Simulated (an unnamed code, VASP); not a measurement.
# Cross-check of BaS between VASP and the unnamed code, part 2 of 2

Aim: how closely do two programs agree when they are given the same cell, functional and k mesh? The cell is taken from a series of VASP runs on this material, whose earlier steps may have relaxed, scaled or displaced it; both programs get it as it stands.

VASP 6.6.1 and the unnamed code.

So far. Step 2 (VASP: band structure, HSE06, spin-orbit coupling): The k-mesh is coarse for exact exchange; levels may shift by about 0.1 eV on a finer one. Harder data sets than Ba_sv exist (the GW ones), and pressures, volumes and forces can shift noticeably with them.

## 3. The unnamed code: band structure, HSE06, spin-orbit coupling

Level of this step: the unnamed code beside VASP: Kohn-Sham DFT, plane waves, HSE06, spin-orbit coupling (unnamed code).

The unnamed code runs on its fully relativistic PAW (standard-fr) files.

The same cell, functional, mesh and smearing now go to the unnamed code, which takes its cutoff from its data sets.

Input file input.yaml:

```yaml
crystal:
  lattice:
    - [0.0, 3.19375, 3.19375]
    - [3.19375, 0.0, 3.19375]
    - [3.19375, 3.19375, 0.0]
  atoms:
    - { symbol: Ba, position: [0.0, 0.0, 0.0] }
    - { symbol: S, position: [0.5, 0.5, 0.5] }
hamiltonian:
  xc: { exchange: pbe, correlation: pbe, exx: { coeff: 0.25, omega: 0.2 } }
  pseudopotentials: { kind: paw_fr }
magnetization:
  noncollinear: true
  spin_orbit: true
kpoints:
  mp_grid: { grid: [4, 4, 4] }
  band_path:
    path:
      - [0.0, 0.0, 0.0]
      - [0.5, 0.0, 0.5]
      - [0.5, 0.22222, 0.72222]
      - [0.40278, 0.34722, 0.75]
      - [0.125, 0.125, 0.25]
      - [0.27778, 0.27778, 0.27778]
      - [0.55556, 0.38889, 0.55556]
      - [0.58333, 0.25, 0.66667]
      - [0.5, 0.30556, 0.69444]
      - [0.48611, 0.48611, 0.52778]
      - [0.625, 0.25, 0.625]
      - [0.5, 0.0, 0.5]
    npoints: 1
scf:
  occupations: { method: gaussian, width: 0.03 }
  n_extra_bands: 14
output:
  forces: true
  stress: true
  eigenvalues: true
```

Command:

```console
$ dft run input.yaml --threads 4 --pin off --max-ram 9216MiB --backend cpu --events-out ev --progress --plain --runs-dir out
```

Numbers of over 12 decimals in the logs are rounded to 6 here.

Log:

```text
Warning: output.stress: scf.convergence.dr2_threshold = 1e-7 eV (the SCF's general default) is looser than the 2e-10 eV advised for a printed stress (1e-10 eV for each atom of the cell: 2). What an SCF threshold leaves in a stress goes as its square root, and in the free energy as the threshold itself, and one threshold admits the most on a small cell: [figures from the program's tests cut] Set scf.convergence.dr2_threshold to 2e-10 eV or tighter. The threshold is an SCF's pass mark: one that does not reach it within its budget of iterations ends unconverged, or closes short of it on a stop that the run arms, and scf.convergence.dr2_threshold's page says what that costs each kind of run
Warning: output.stress: scf.exx.energy_threshold = 1e-6 eV is looser than the 2e-8 eV advised for a stress under a hybrid functional (1e-8 eV for each atom of the cell: 2). Every SCF of the exchange loop can meet its threshold on dr2 while the loop round them stops early: no threshold on dr2 bounds what that leaves in the stress. Set scf.exx.energy_threshold to 2e-8 eV or tighter. The threshold is the loop's pass mark: a loop that does not reach it within its budget of cycles ends unconverged, and scf.exx.energy_threshold's page has the law
scf.n_extra_bands = 14 over 16 filled bands (N_el = 16.0): the run solves 30 bands
Engine: dft, aarch64-unknown-linux-gnu
Pseudopotentials: kind: paw_fr
Pseudopotential: Ba, paw_fr, valence charge 10, recommended cutoff 420 eV (normal), Ba.paw#standard-fr
Pseudopotential: S, paw_fr, valence charge 6, recommended cutoff 420 eV (normal), S.paw#standard-fr
Functional definition: unnamed
  parameter a_1 = 0.25
  parameter omega_1 = 0.2/angstrom
  exchange = pbe_x + (-a_1)*pbe_x_sr(omega_1) + a_1*exact_x_sr(omega_1)
  correlation = pbe_c
non-collinear run that drives no moment, with spin-orbit: no starting moment large enough to seed its density (crystal.atoms[].spin), no starting occupations that ask for one, no magnetisation constraint and no magnetic field, so the semilocal B_xc is pinned to zero
Crystal: 2 atoms, lattice volume = 65.153 Å³
Basis set: ecut = 420 eV, 1243 PW (Γ), exchange–correlation on 64×64×64 points (8 copies of the dense FFT grid, shifted against one another)
Bands: 30, of which v1, the nominal top of the filled ones, is band 16 counted from 1 (15 counted from 0)
Symmetry: 48 space group operations + 48 with time reversal
Magnetic group: BNS 225.117 (UNI 1619), of the structure as read, at distance tolerance 4.0e-5 Å
k-points: 8 of 64
Projection manifold: j_resolved (fully-relativistic pseudo-atomic orbitals)
Non-local potential: Ba, projectors of the file, l = 0: 3, l = 1: 4, l = 2: 4, l = 3: 4
Non-local potential: S, projectors of the file, l = 0: 2, l = 1: 4, l = 2: 4
PAW form: soft (Blöchl's): semilocal exchange-correlation on the pseudo side does not see the compensation charge
PAW frozen core: Ba, regenerated for the run's functional, and the local potential with it (the file was generated under x = pbe(κ = 0.804, μ = 0.219515), c = pbe(β = 0.066725))
PAW frozen core: S, regenerated for the run's functional, and the local potential with it (the file was generated under x = pbe(κ = 0.804, μ = 0.219515), c = pbe(β = 0.066725))
PAW one-centre angular grid: Ba, 194 points (default); XC on 96 Gauss nodes
PAW one-centre angular grid: S, 110 points (default); XC on 64 Gauss nodes
Initial density: superposition of atomic densities (chi_scale 0.1, normalization cell, long waves kept (reshape's long-wave potential 0.00 eV rms))
Initial wavefunctions: pseudopotential atomic-orbital guess
Functional: x = pbe(κ = 0.804, μ = 0.219515), c = pbe(β = 0.066725), warm-up for x = pbe(κ = 0.804, μ = 0.219515) + 0.25 (exact − pbe) at short range (hse, ω = 0.2 Å⁻¹), c = pbe(β = 0.066725)
SCF iter   1: F=—  HF=-6860.668657 eV  |F-HF|=—  |Δ(HF+E_count)|=         —  Δρ=2.09e-2  dr2=4.64e-1  dr2_m=0.00e0 (ungated)  ethr=1.00e-1  |M|=0.00e0 ∫|m|=0.00e0 μB  |m|>n=0.0e0 m-floor=0.0e0 τ_xc=0.0e0  β_m=0.30  ⟨swp⟩=8.1  Hψ=1046  notcnv=0
preconditioner: auto → none  [insulator: Δε(μ)=1.790 eV  Ē_g=13.080 eV  σ=0.030 eV  W_gap=1.00  n_scr=14 (ndim 8)  ℏωp=17.2 eV  f_vac=0.000  D(μ)=0.00/eV (n_scr^D=0)]
SCF iter   2: F=—  HF=-6860.615297 eV  |F-HF|=—  |Δ(HF+E_count)|=   5.34e-2  Δρ=1.31e-2  dr2=1.67e-1  dr2_m=0.00e0 (ungated)  ethr=2.90e-3  |M|=0.00e0 ∫|m|=0.00e0 μB  |m|>n=0.0e0 m-floor=0.0e0 τ_xc=0.0e0  β_m=0.49  ⟨swp⟩=5.4  Hψ=780  notcnv=0  defer=48
iter 3 solved again at ethr=6.03e-5 eV; its pass at ethr=1.04e-3 eV (dr2=9.64e-3 eV) is discarded
SCF iter   3: F=—  HF=-6860.616075 eV  |F-HF|=—  |Δ(HF+E_count)|=   7.77e-4  Δρ=4.06e-3  dr2=1.01e-2  dr2_m=0.00e0 (ungated)  ethr=6.03e-5  |M|=0.00e0 ∫|m|=0.00e0 μB  |m|>n=0.0e0 m-floor=0.0e0 τ_xc=0.0e0  β_m=0.54  ⟨swp⟩=5.4  Hψ=1352  notcnv=0  defer=28
SCF iter   4: F=—  HF=-6860.621600 eV  |F-HF|=—  |Δ(HF+E_count)|=   5.52e-3  Δρ=1.07e-3  dr2=8.31e-4  dr2_m=0.00e0 (ungated)  ethr=6.03e-5  |M|=0.00e0 ∫|m|=0.00e0 μB  |m|>n=0.0e0 m-floor=0.0e0 τ_xc=0.0e0  β_m=0.63  ⟨swp⟩=4.0  Hψ=602  notcnv=0  defer=20
[...]
Frozen-core exchange: fock
SCF iter   1: F=—  HF=-6859.805883 eV  |F-HF|=—  |Δ(HF+E_count)|=         —  Δρ=2.71e-3  dr2=9.24e-3  dr2_m=0.00e0 (ungated)  ethr=2.94e-7  |M|=0.00e0 ∫|m|=0.00e0 μB  |m|>n=0.0e0 m-floor=0.0e0 τ_xc=0.0e0  β_m=0.30  ⟨swp⟩=15.0  Hψ=1834  notcnv=0
preconditioner: auto → none  [insulator: Δε(μ)=3.114 eV  Ē_g=14.849 eV  σ=0.030 eV  W_gap=1.00  n_scr=14 (ndim 8)  ℏωp=17.2 eV  f_vac=0.000  D(μ)=0.00/eV (n_scr^D=0)]
SCF iter   2: F=—  HF=-6859.802909 eV  |F-HF|=—  |Δ(HF+E_count)|=   2.97e-3  Δρ=1.39e-3  dr2=1.21e-3  dr2_m=0.00e0 (ungated)  ethr=2.94e-7  |M|=0.00e0 ∫|m|=0.00e0 μB  |m|>n=0.0e0 m-floor=0.0e0 τ_xc=0.0e0  β_m=0.65  ⟨swp⟩=5.4  Hψ=928  notcnv=0
SCF iter   3: F=—  HF=-6859.805641 eV  |F-HF|=—  |Δ(HF+E_count)|=   2.73e-3  Δρ=6.23e-4  dr2=3.57e-4  dr2_m=0.00e0 (ungated)  ethr=2.94e-7  |M|=0.00e0 ∫|m|=0.00e0 μB  |m|>n=0.0e0 m-floor=0.0e0 τ_xc=0.0e0  β_m=0.65  ⟨swp⟩=5.6  Hψ=838  notcnv=0
SCF iter   4: F=—  HF=-6859.805523 eV  |F-HF|=—  |Δ(HF+E_count)|=   1.18e-4  Δρ=1.07e-4  dr2=7.74e-6  dr2_m=0.00e0 (ungated)  ethr=2.94e-7  |M|=0.00e0 ∫|m|=0.00e0 μB  |m|>n=0.0e0 m-floor=0.0e0 τ_xc=0.0e0  β_m=0.68  ⟨swp⟩=4.6  Hψ=634  notcnv=0
SCF iter   5: F=-6859.805546 eV  HF=-6859.805547 eV  |F-HF|=6.43e-7  |Δ(HF+E_count)|=   2.37e-5  Δρ=5.06e-5  dr2=1.55e-6  dr2_m=0.00e0 (ungated)  ethr=3.39e-8  |M|=0.00e0 ∫|m|=0.00e0 μB  |m|>n=0.0e0 m-floor=0.0e0 τ_xc=0.0e0  ⟨swp⟩=5.0  Hψ=606  notcnv=0  defer=6
SCF 2 stopped early in 5 iterations: F = -6859.805546 eV  dr2 = 1.55e-6
  greatest PAW one-centre occupation: 0.956 electrons in one spin orbital (limit 2), on the Ba atom at site 0 (counted from 0), in its partial waves of l = 0
hybrid outer 1: dexx = +3.166e-3 eV, tail = 7.16e-6 eV
Projection manifold: j_resolved (fully-relativistic pseudo-atomic orbitals)
Exchange kernel: α = 0.2500, screened, ω = 0.2000 Å⁻¹, Wigner–Seitz truncation, v(0) = 1119.4190 eV·Å³, q-mesh 4×4×4, nearest image of the exchange supercell L = 18.07 Å, pair-density grid 18×18×18, without the augmentation charges, whose exchange is taken in its separable form by FFT convolution over the k-point mesh (sized by the pseudopotential files, 25×25×25 at the most), smooth part of the exact exchange by density-matrix convolution
Frozen-core exchange: fock
SCF iter   1: F=—  HF=-6859.805527 eV  |F-HF|=—  |Δ(HF+E_count)|=         —  Δρ=3.18e-5  dr2=5.87e-7  dr2_m=0.00e0 (ungated)  ethr=2.24e-7  |M|=0.00e0 ∫|m|=0.00e0 μB  |m|>n=0.0e0 m-floor=0.0e0 τ_xc=0.0e0  β_m=0.30  ⟨swp⟩=8.0  Hψ=828  notcnv=0
preconditioner: auto → none  [insulator: Δε(μ)=3.082 eV  Ē_g=14.844 eV  σ=0.030 eV  W_gap=1.00  n_scr=14 (ndim 8)  ℏωp=17.2 eV  f_vac=0.000  D(μ)=0.00/eV (n_scr^D=0)]
SCF iter   2: F=—  HF=-6859.805527 eV  |F-HF|=—  |Δ(HF+E_count)|=   2.39e-8  Δρ=8.97e-6  dr2=2.82e-8  dr2_m=0.00e0 (ungated)  ethr=2.63e-9  |M|=0.00e0 ∫|m|=0.00e0 μB  |m|>n=0.0e0 m-floor=0.0e0 τ_xc=0.0e0  β_m=0.65  ⟨swp⟩=3.8  Hψ=460  notcnv=0
SCF iter   3: F=—  HF=-6859.805527 eV  |F-HF|=—  |Δ(HF+E_count)|=   9.72e-8  Δρ=5.58e-6  dr2=2.57e-8  dr2_m=0.00e0 (ungated)  ethr=7.94e-11  |M|=0.00e0 ∫|m|=0.00e0 μB  |m|>n=0.0e0 m-floor=0.0e0 τ_xc=0.0e0  β_m=0.65  ⟨swp⟩=5.6  Hψ=844  notcnv=0  defer=8
SCF iter   4: F=-6859.805527 eV  HF=-6859.805527 eV  |F-HF|=1.38e-10  |Δ(HF+E_count)|=   9.58e-9  Δρ=7.20e-7  dr2=2.14e-10  dr2_m=0.00e0 (ungated)  ethr=7.94e-11  |M|=0.00e0 ∫|m|=0.00e0 μB  |m|>n=0.0e0 m-floor=0.0e0 τ_xc=0.0e0  ⟨swp⟩=4.4  Hψ=556  notcnv=0  defer=2
SCF 3 converged in 4 iterations: F = -6859.805527 eV  dr2 = 2.14e-10
  Residual-converged pass: ⟨swp⟩=3.0  Hψ=446  notcnv=0  max |occ|·‖R‖ = 2.3e-6 eV (tolerance 2.4e-6 eV)  dr2=2.32e-10  dr2_m=0.00e0 (ungated)  dr2_onsite=1.16e-11  max |Δocc| = 0.0e0
hybrid outer 2: dexx = +1.085e-7 eV, tail = 2.09e-9 eV, Δε = 1.01e-3 eV (about 2.11e-5 eV left of the loop's levels)
NSCF: frozen V_eff on 12 k-points
hybrid SCF converged: 2 outer / 9 inner (+5 warm-up), last move |dexx| = 1.08e-7 eV, tail = 2.09e-9 eV
Magnetization: |M| = 0.0000 μB,  M = (+0.0000, +0.0000, +0.0000) μB
Absolute magnetization: 0.0000 μB (∫|m|)
  site 0: m = (+0.0000, +0.0000, +0.0000) μB, |m| = 0.0000 μB  (R = 1.32 Å)
  site 1: m = (+0.0000, +0.0000, +0.0000) μB, |m| = 0.0000 μB  (R = 1.32 Å)
Free energy (F): -6859.805527 eV
Frozen-core exchange: fock
Harris-Foulkes:  -6859.805527 eV  (|F-HF|=1.38e-10)
Internal energy: -6859.805527 eV  (E = F + TS)
E sigma→0 (E₀):  -6859.805527 eV
Fermi energy:    6.725973 eV
--- Per-component energies (eV) ---
  E_band       = -71.928795
  E_kinetic    = 276.371546
  E_local      = -401.526977  (includes V_loc(G=0)·N_el)
  E_nonlocal   = 84.677714
  E_hartree    = 127.514259
  E_xc         = -214.078215
  E_vxc        = -180.590217  (∫ρ·V_xc dr)
  E_exx        = -30.605792  (= α·E_x^exact, valence–valence)
  E_paw        = -5851.684739  (= ΣΔE_a)
  E_vpaw       = -44.677734  (= ΣTr[D̂ρ^β])
  E_aug_tail   = -0.000000  (compensation charges beyond the density's cutoff)
  E_ewald      = -850.237565
  E_core_change = -0.235758  (= ΣΔE_core)
  E_smearing   = -0.000000  (= −TS)
  E_closure    = 0.000000  (closes the sum)
  Σ components = -6859.805527   (vs F -6859.805527, Δ=0.00e0)
--- Forces (eV/Å), atoms counted from 1 ---
  atom   1  Ba    -0.00000000     0.00000000    -0.00000000
  atom   2  S      0.00000000     0.00000000    -0.00000000
  max |Σ_I F_I| component: 6.97e-30 eV/Å
--- Stress (GPa, compression-positive) ---
        0.449955      -0.000000      -0.000000
        0.000000       0.449955      -0.000000
        0.000000      -0.000000       0.449955
  P = ⅓ Tr σ = 0.4500 GPa (4.500 kbar)
--- Band table (eV; the first three rows and the last of 8) ---
  k-point 0: bands = [... 12 lower, 5.1851, 5.1851, 5.1851, 5.1851, 9.8213, 9.8213, 10.1465, 10.1465, ... 10 higher]
  k-point 1: bands = [... 12 lower, 4.4878, 4.4878, 4.5514, 4.5514, 10.3028, 10.3028, 11.0600, 11.0600, ... 10 higher]
  k-point 2: bands = [... 12 lower, 4.0210, 4.0210, 4.0628, 4.0628, 11.7085, 11.7085, 11.9494, 11.9494, ... 10 higher]
  k-point 7: bands = [... 12 lower, 4.5879, 4.5879, 4.7344, 4.7344, 10.4862, 10.4862, 10.5149, 10.5149, ... 10 higher]
```

The job ended after 1.7 min (4 threads of Arm Neoverse V2, shared host; peak memory 1.2 GiB; 6 min of CPU time).

Reading the cycles: dr2 is the Hartree energy of the density residual (eV), the measure of convergence; HF is the Harris–Foulkes estimate of the energy, which meets the free energy F at convergence.

## 4. Comparison

Known differences besides the potentials themselves: spin-orbit coupling enters by fully relativistic files in the unnamed code and inside the spheres in VASP; exact exchange at q = 0 is treated differently, which shows on coarse meshes; VASP keeps PBE cores, the unnamed code makes them for the functional; the cutoff is 420 eV in the unnamed code and 350 eV in VASP; VASP takes a coarser grid for exact exchange (PRECFOCK = Fast). Total energies have different zeros and are not compared.

Both answers:

```
                     quantity  unnamed  VASP  difference
gap over the path points (eV)   3.082  2.981      +0.101
```

Levels at points of the path, from each program's valence-band top (eV; 6 filled, then empty):

```
k (reciprocal lattice)                                                            unnamed                                                               VASP
     0.000 0.000 0.000      -0.16 -0.16 0.00 0.00 0.00 0.00 4.64 4.64 4.96 4.96 4.96 4.96      -0.16 -0.16 0.00 0.00 0.00 0.00 4.54 4.54 4.86 4.86 4.86 4.86
     0.500 0.000 0.500  -0.60 -0.60 -0.25 -0.25 -0.09 -0.09 3.08 3.08 7.16 7.16 7.25 7.25  -0.67 -0.67 -0.28 -0.28 -0.12 -0.12 2.98 2.98 7.06 7.06 7.16 7.16
     0.500 0.222 0.722  -1.18 -1.18 -0.60 -0.60 -0.44 -0.44 4.91 4.91 5.74 5.74 7.54 7.54  -1.23 -1.23 -0.66 -0.66 -0.50 -0.50 4.87 4.87 5.72 5.72 7.45 7.45
     0.403 0.347 0.750  -1.05 -1.05 -0.65 -0.65 -0.55 -0.55 4.34 4.34 6.84 6.84 7.81 7.81  -1.10 -1.10 -0.70 -0.70 -0.61 -0.61 4.29 4.29 6.85 6.85 7.73 7.73
     0.125 0.125 0.250  -0.99 -0.99 -0.62 -0.62 -0.20 -0.20 4.89 4.89 5.37 5.37 5.58 5.58  -1.04 -1.04 -0.66 -0.66 -0.23 -0.23 4.84 4.84 5.28 5.28 5.49 5.49
     0.278 0.278 0.278  -1.37 -1.37 -0.79 -0.79 -0.73 -0.73 5.21 5.21 6.07 6.07 6.10 6.10  -1.43 -1.43 -0.83 -0.83 -0.78 -0.78 5.18 5.18 6.01 6.01 6.04 6.04
     0.556 0.389 0.556  -1.73 -1.73 -1.02 -1.02 -0.93 -0.93 5.75 5.75 6.50 6.50 7.55 7.55  -1.80 -1.80 -1.08 -1.08 -0.99 -0.99 5.73 5.73 6.47 6.47 7.50 7.50
     0.583 0.250 0.667  -1.07 -1.07 -0.64 -0.64 -0.53 -0.53 4.41 4.41 6.64 6.64 7.76 7.76  -1.13 -1.13 -0.69 -0.69 -0.59 -0.59 4.36 4.36 6.64 6.64 7.68 7.68
     0.500 0.306 0.694  -1.28 -1.28 -0.68 -0.68 -0.55 -0.55 5.39 5.39 5.45 5.45 7.71 7.71  -1.34 -1.34 -0.74 -0.74 -0.61 -0.61 5.36 5.36 5.43 5.43 7.63 7.63
     0.486 0.486 0.528  -2.03 -2.03 -1.15 -1.15 -1.11 -1.11 6.46 6.46 6.73 6.73 7.61 7.61  -2.11 -2.11 -1.22 -1.22 -1.18 -1.18 6.52 6.52 6.64 6.64 7.50 7.50
```

Among the levels compared at these points, filled levels agree within 79 meV and empty ones within 104 meV.

## 5. What came out

| Property | Result |
| --- | --- |
| difference in gap over the path points (band structure, HSE06, spin-orbit coupling) | 0.10 eV |

The difference in gap over the path points is 0.10 eV (band structure, HSE06, spin-orbit coupling), beyond the 0.08 eV picked in this series as the mark of a large difference. How closely two codes agree says nothing of how well the functional describes the real material.

[Lines on the potential files, build, host, timing and source positions are cut from VASP's logs without a mark.]

[Logs are printed without paths, hosts, clocks, repeated set-up lines and the standing remarks that a program may print on its own settings, such as how far it seeks lower states.]

[Hosts, paths, dates, database ids (printed as entryN), source tags and the programs' standing remarks are cut or masked in the printed files.]
